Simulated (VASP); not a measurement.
# SiS₂: forms and broadenings of the independent-particle spectrum

SiS₂, Ibam (no. 72), 6 atoms in the cell. PBE, independent-particle dielectric function; PAW potentials S, Si (PBE set).

## Input

INCAR.step1:
```
SYSTEM = SiS2
EDIFF = 1E-8
ENCUT = 300
ISMEAR = 0
KPAR = 4
LASPH = .TRUE.
LCHARG = .FALSE.
LEPSILON = .TRUE.
LWAVE = .FALSE.
PREC = Accurate
SIGMA = 0.02
```

INCAR.step2, as INCAR.step1 but for:
```
- LEPSILON = .TRUE.
- LWAVE = .FALSE.
+ LWAVE = .TRUE.
+ NBANDS = 80
```

INCAR.step3:
```
SYSTEM = SiS2
ALGO = None
CSHIFT = 0.1
EDIFF = 1E-7
ENCUT = 300
ISMEAR = 0
ISTART = 1
KPAR = 4
LASPH = .TRUE.
LCHARG = .FALSE.
LOPTICS = .TRUE.
LWAVE = .FALSE.
NBANDS = 80
NEDOS = 2000
NELM = 1
PREC = Accurate
SIGMA = 0.02
```

INCAR.step4, as INCAR.step3 but for:
```
+ LNABLA = .TRUE.
```

INCAR.step5, as INCAR.step4 but for:
```
- LNABLA = .TRUE.
+ IPEAD = 1
+ LPEAD = .TRUE.
```

INCAR.step6, as INCAR.step5 but for:
```
- IPEAD = 1
+ IPEAD = 2
```

INCAR.step7 changes the same tag again: IPEAD = 4.

INCAR.step8, as INCAR.step7 but for:
```
- CSHIFT = 0.1
- IPEAD = 4
- LPEAD = .TRUE.
+ CSHIFT = 0.05
```

INCAR.step9, as INCAR.step8 but for:
```
- CSHIFT = 0.05
+ CSHIFT = 0.01
```

INCAR.step10 changes the same tag again: CSHIFT = 0.03.

INCAR.step11, as INCAR.step10 but for:
```
- CSHIFT = 0.03
- ISMEAR = 0
+ CSHIFT = 0.1
+ ISMEAR = -5
```

INCAR.step12, as INCAR.step11 but for:
```
- ISMEAR = -5
- SIGMA = 0.02
+ ISMEAR = 0
+ SIGMA = 0.2
```

INCAR.step13, as INCAR.step12 but for:
```
- SIGMA = 0.2
+ OMEGAMAX = 12
+ SIGMA = 0.02
```

INCAR.step14, as INCAR.step13 but for:
```
- OMEGAMAX = 12
+ OMEGAMAX = 60
```

KPOINTS:
```
k-points
0
Gamma
  4 4 4
```

POSCAR:
```
SiS2
1.0
   -2.7820000000      4.7725000000      2.7760000000
    2.7820000000     -4.7725000000      2.7760000000
    2.7820000000      4.7725000000     -2.7760000000
S Si
4 2
Direct
    0.3818000000      0.7088000000      0.0906000000
    0.6182000000      0.2912000000      0.9094000000
    0.8818000000      0.7912000000      0.6730000000
    0.1182000000      0.2088000000      0.3270000000
    0.2500000000      0.2500000000      0.0000000000
    0.7500000000      0.7500000000      0.0000000000
```

Commands (each step's output is kept before the next begins):
```
cat potpaw_PBE.64/S/POTCAR potpaw_PBE.64/Si/POTCAR > POTCAR
cp INCAR.step1 INCAR
mpirun -np 4 vasp_std > vasp.out
rm WAVECAR CHG
cp INCAR.step2 INCAR
mpirun -np 4 vasp_std > vasp.out
cp INCAR.step3 INCAR
mpirun -np 4 vasp_std > vasp.out
cp INCAR.step4 INCAR
mpirun -np 4 vasp_std > vasp.out
cp INCAR.step5 INCAR
mpirun -np 4 vasp_std > vasp.out
cp INCAR.step6 INCAR
mpirun -np 4 vasp_std > vasp.out
cp INCAR.step7 INCAR
mpirun -np 4 vasp_std > vasp.out
cp INCAR.step8 INCAR
mpirun -np 4 vasp_std > vasp.out
cp INCAR.step9 INCAR
mpirun -np 4 vasp_std > vasp.out
cp INCAR.step10 INCAR
mpirun -np 4 vasp_std > vasp.out
cp INCAR.step11 INCAR
mpirun -np 4 vasp_std > vasp.out
cp INCAR.step12 INCAR
mpirun -np 4 vasp_std > vasp.out
cp INCAR.step13 INCAR
mpirun -np 4 vasp_std > vasp.out
cp INCAR.step14 INCAR
mpirun -np 4 vasp_std > vasp.out
```

## Result

- Direct gap on the mesh (eV): 3.09
- Gap on the mesh (eV): 2.83
- Bands: 80

One ground state, settings moved in the last step alone:

| Settings | ε at zero frequency | Mean energy of the absorption, weighted by Im ε (eV) | Time (s) |
|---|---|---|---|
| longitudinal form, CSHIFT 0.1 | 4.95 | 7.60 | 5 |
| transversal form (LNABLA) | 5.91 | 7.66 | 5 |
| finite differences (LPEAD), order 1 | 4.69 | 7.78 | 7 |
| finite differences (LPEAD), order 2 | 4.88 | 7.68 | 7 |
| finite differences (LPEAD), order 4 | 4.93 | 7.63 | 10 |
| CSHIFT 0.05 | 4.96 | 7.60 | 5 |
| CSHIFT 0.01 | 4.96 | 7.59 | 5 |
| CSHIFT 0.03 | 4.96 | 7.61 | 5 |
| tetrahedron method | 4.94 | 7.62 | 5 |
| SIGMA 0.2 | 4.96 | 7.59 | 5 |
| OMEGAMAX 12, which cuts the spectrum short | 4.74 | 7.58 | 5 |
| OMEGAMAX 60 | 4.95 | 7.60 | 5 |

The mean energy covers the spectrum up to 12 eV.

On the same mesh, density-functional perturbation theory with local fields gives ε = 4.08.

Limits: The 4×4×4 mesh is coarse for a spectrum: peaks stand apart that a denser mesh merges; ε and the spectrum are means over the tensor's diagonal, which can differ by direction here.

VASP 6.6.1 took 209 s on 4 cores (Intel Xeon Platinum 8488C (Sapphire Rapids)), a shared host.
